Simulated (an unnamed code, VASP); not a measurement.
# GeS: VASP beside the unnamed code, part 3 of 3

Aim: how closely do two programs agree when they are given the same cell, functional and k mesh?

VASP 6.6.1 and the unnamed code.

So far. Step 6 (VASP: band structure, PBEsol): The run ends at a pressure of -1.12 GPa, with forces up to 0.088 eV/Å.

## (10) the unnamed code: band structure, PBE, spin-orbit coupling

Level of this step: the unnamed code beside VASP: Kohn-Sham DFT, plane waves, PBE, spin-orbit coupling (unnamed code).

The same cell, functional, mesh and smearing now go to the unnamed code, which takes its cutoff from its data sets.

input.yaml reads:

```yaml
crystal:
  lattice:
    - [10.481, 0.0, 0.0]
    - [0.0, 3.646, 0.0]
    - [0.0, 0.0, 4.299]
  atoms:
    - { symbol: Ge, position: [0.1221, 0.25, 0.1277] }
    - { symbol: Ge, position: [0.3779, 0.75, 0.6277] }
    - { symbol: Ge, position: [0.6221, 0.25, 0.3723] }
    - { symbol: Ge, position: [0.8779, 0.75, 0.8723] }
    - { symbol: S, position: [0.8495, 0.25, 0.5023] }
    - { symbol: S, position: [0.6505, 0.75, 0.0023] }
    - { symbol: S, position: [0.3495, 0.25, 0.9977] }
    - { symbol: S, position: [0.1505, 0.75, 0.4977] }
hamiltonian:
  xc: pbe
  pseudopotentials: { kind: paw_fr }
magnetization:
  noncollinear: true
  spin_orbit: true
kpoints:
  mp_grid: { grid: [2, 5, 4] }
  band_path:
    path:
      - [0.0, 0.0, 0.0]
      - [0.0, 0.18182, 0.0]
      - [0.0, 0.40909, 0.0]
      - [0.0, 0.5, 0.09091]
      - [0.0, 0.5, 0.31818]
      - [0.0, 0.5, 0.5]
      - [0.0, 0.27273, 0.5]
      - [0.0, 0.04545, 0.5]
      - [0.0, 0.0, 0.36364]
      - [0.0, 0.0, 0.31818]
      - [0.0, 0.0, 0.13636]
      - [0.04545, 0.0, 0.0]
      - [0.27273, 0.0, 0.0]
      - [0.5, 0.0, 0.0]
      - [0.5, 0.18182, 0.0]
      - [0.5, 0.40909, 0.0]
      - [0.5, 0.5, 0.04545]
      - [0.5, 0.5, 0.27273]
      - [0.5, 0.5, 0.5]
      - [0.5, 0.31818, 0.5]
      - [0.5, 0.09091, 0.5]
      - [0.5, 0.0, 0.40909]
      - [0.5, 0.0, 0.18182]
      - [0.0, 0.0, 0.5]
      - [0.22727, 0.0, 0.5]
      - [0.45455, 0.0, 0.5]
      - [0.36364, 0.5, 0.0]
      - [0.13636, 0.5, 0.0]
      - [0.04545, 0.5, 0.5]
      - [0.27273, 0.5, 0.5]
      - [0.5, 0.5, 0.5]
    npoints: 1
scf:
  occupations: { method: gaussian, width: 0.02 }
  n_extra_bands: 20
output:
  forces: true
  stress: true
  eigenvalues: true
```

Started as:

```console
$ dft run input.yaml --threads 4 --pin off --max-ram 9216MiB --backend cpu --events-out ev --progress --plain --runs-dir out
```

Numbers of over 12 decimals in the logs are rounded to 6 here.

Log:

```text
[...]
non-collinear run that drives no moment, with spin-orbit: no starting moment large enough to seed its density (crystal.atoms[].spin), no starting occupations that ask for one, no magnetisation constraint and no magnetic field, so the semilocal B_xc is pinned to zero
Crystal: 8 atoms, lattice volume = 164.281 Å³
[...]
k-point 0: bands = [... 76 lower, 6.7262, 6.7262, 7.5669, 7.5669, 8.6895, 8.6895, 10.1397, 10.1397, ... 16 higher]
  k-point 1: bands = [... 76 lower, 7.3068, 7.3068, 7.4854, 7.4854, 9.0831, 9.0831, 9.4688, 9.4688, ... 16 higher]
  k-point 2: bands = [... 76 lower, 7.3824, 7.3824, 7.3824, 7.3824, 9.2952, 9.2952, 9.2952, 9.2952, ... 16 higher]
  k-point 17: bands = [... 76 lower, 6.1743, 6.1743, 6.1743, 6.1743, 10.3572, 10.3572, 10.3572, 10.3572, ... 16 higher]
[key lines of the parts left out:]
SCF converged after 8 iterations
Magnetization: |M| = 0.0000 μB,  M = (+0.0000, +0.0000, +0.0000) μB
Free energy (F): -20790.670096 eV
Fermi energy:    8.128189 eV
P = ⅓ Tr σ = 2.4391 GPa (24.391 kbar)
```

Run time: 49 s. Hardware: 4 threads of Arm Neoverse V1, shared host; peak memory 1.4 GiB.

## (11) Comparison

What differs besides the data sets and the points named for the pairs above, as far as they apply: spin-orbit coupling enters by fully relativistic files in the unnamed code and inside the spheres in VASP. Total energies have different zeros and are not compared.

Compared:

| quantity | unnamed code | VASP | difference |
| --- | --- | --- | --- |
| pressure (GPa) | 2.44 | 2.19 | +0.25 |
| gap over the path points (eV) | 1.123 | 1.118 | +0.004 |

Forces (eV/Å; atoms numbered as in POSCAR):

| atom | unnamed code x, y, z | VASP x, y, z |
| --- | --- | --- |
| Ge1 | -0.075, 0.000, -0.108 | -0.075, 0.000, -0.113 |
| Ge2 | 0.075, 0.000, -0.108 | 0.075, 0.000, -0.113 |
| Ge3 | -0.075, 0.000, 0.108 | -0.075, 0.000, 0.113 |
| Ge4 | 0.075, 0.000, 0.108 | 0.075, 0.000, 0.113 |
| S5 | 0.045, 0.000, -0.104 | 0.046, 0.000, -0.109 |
| S6 | -0.045, 0.000, -0.104 | -0.046, 0.000, -0.109 |
| S7 | 0.045, 0.000, 0.104 | 0.046, 0.000, 0.109 |
| S8 | -0.045, 0.000, 0.104 | -0.046, 0.000, 0.109 |

Levels at points of the path, from each program's valence-band top (eV; 8 filled, then empty):

| k (reciprocal lattice) | unnamed code | VASP |
| --- | --- | --- |
| 0.000 0.000 0.000 | -1.67 -1.67 -0.85 -0.85 -0.84 -0.84 0.00 0.00 1.12 1.12 2.57 2.57 2.78 2.78 | -1.67 -1.67 -0.84 -0.84 -0.84 -0.84 0.00 0.00 1.12 1.12 2.58 2.58 2.78 2.78 |
| 0.000 0.182 0.000 | -1.92 -1.92 -0.79 -0.79 -0.46 -0.46 -0.28 -0.28 1.38 1.38 2.16 2.16 2.83 2.83 | -1.92 -1.92 -0.79 -0.79 -0.45 -0.45 -0.28 -0.28 1.38 1.38 2.16 2.16 2.83 2.83 |
| 0.000 0.409 0.000 | -1.64 -1.64 -1.26 -1.26 -1.00 -1.00 -0.91 -0.91 1.33 1.33 1.62 1.62 1.85 1.85 | -1.64 -1.64 -1.25 -1.25 -1.00 -1.00 -0.90 -0.90 1.33 1.33 1.62 1.62 1.85 1.85 |
| 0.000 0.500 0.091 | -1.66 -1.66 -1.65 -1.65 -0.94 -0.94 -0.93 -0.93 1.31 1.31 1.34 1.34 1.89 1.89 | -1.65 -1.65 -1.65 -1.65 -0.93 -0.93 -0.93 -0.93 1.31 1.31 1.34 1.34 1.89 1.89 |
| 0.000 0.500 0.318 | -2.25 -2.25 -2.22 -2.22 -1.07 -1.07 -1.04 -1.04 2.14 2.14 2.19 2.19 3.57 3.57 | -2.25 -2.25 -2.22 -2.22 -1.06 -1.06 -1.04 -1.04 2.15 2.15 2.19 2.19 3.57 3.57 |
| 0.000 0.500 0.500 | -2.17 -2.17 -2.17 -2.17 -1.38 -1.38 -1.38 -1.38 3.15 3.15 3.15 3.15 3.33 3.33 | -2.17 -2.17 -2.17 -2.17 -1.38 -1.38 -1.38 -1.38 3.15 3.15 3.15 3.15 3.33 3.33 |
| 0.000 0.273 0.500 | -1.70 -1.70 -1.67 -1.67 -0.78 -0.78 -0.73 -0.73 2.10 2.10 2.17 2.17 3.74 3.74 | -1.70 -1.70 -1.67 -1.67 -0.78 -0.78 -0.73 -0.73 2.10 2.10 2.17 2.17 3.74 3.74 |
| 0.000 0.045 0.500 | -0.84 -0.84 -0.83 -0.83 -0.18 -0.18 -0.18 -0.18 1.76 1.76 1.77 1.77 2.43 2.43 | -0.84 -0.84 -0.83 -0.83 -0.18 -0.18 -0.17 -0.17 1.75 1.75 1.77 1.77 2.42 2.42 |
| 0.000 0.000 0.364 | -1.52 -1.52 -0.43 -0.43 -0.30 -0.30 -0.11 -0.11 1.52 1.52 2.07 2.07 2.10 2.10 | -1.52 -1.52 -0.43 -0.43 -0.30 -0.30 -0.11 -0.11 1.51 1.51 2.07 2.07 2.10 2.10 |
| 0.000 0.000 0.318 | -1.63 -1.63 -0.56 -0.56 -0.38 -0.38 0.00 0.00 1.61 1.61 1.84 1.84 2.15 2.15 | -1.63 -1.63 -0.56 -0.56 -0.38 -0.38 0.00 0.00 1.61 1.61 1.83 1.83 2.15 2.15 |

The forces differ by 2.6 meV/Å r.m.s., which is 3.5 % of the r.m.s. force of 0.07 eV/Å (both taken over all components). Among the levels compared (up to four filled and three empty ones at each point), filled levels agree within 7 meV and empty ones within 8 meV.

## (12) Results

```
r.m.s. force difference (band structure, LDA)                                     : 18 meV/Å
difference in gap over the path points (band structure, PBEsol)                   : 0.0029 eV
difference in gap over the path points (band structure, PBE, spin-orbit coupling) : 0.0045 eV
```

**Reading.** The r.m.s. force difference is 18 meV/Å (band structure, LDA), beyond the 12 meV/Å picked in this series as the mark of a large difference. For band structure, LDA: no further run halves the r.m.s. force difference; only the unnamed code's side was varied, and the unnamed code's runs with other potentials lie closer to each other than to VASP, which for this quantity points to VASP's side; this was not tested here. The all-electron run, which needs no data set, lies 18 meV/Å from VASP, against 18 for the unnamed code's PAW result. Differences of this kind measure data sets and numerical settings, not the functional's error against experiment.

[Lines on the potential files, build, host, timing and source positions are cut from VASP's logs without a mark.]

[Logs are printed without paths, hosts, clocks, repeated set-up lines and the standing remarks that a program may print on its own settings, such as how far it seeks lower states.]

[Hosts, paths, dates, database ids (printed as entryN), source tags and the programs' standing remarks are cut or masked in the printed files.]
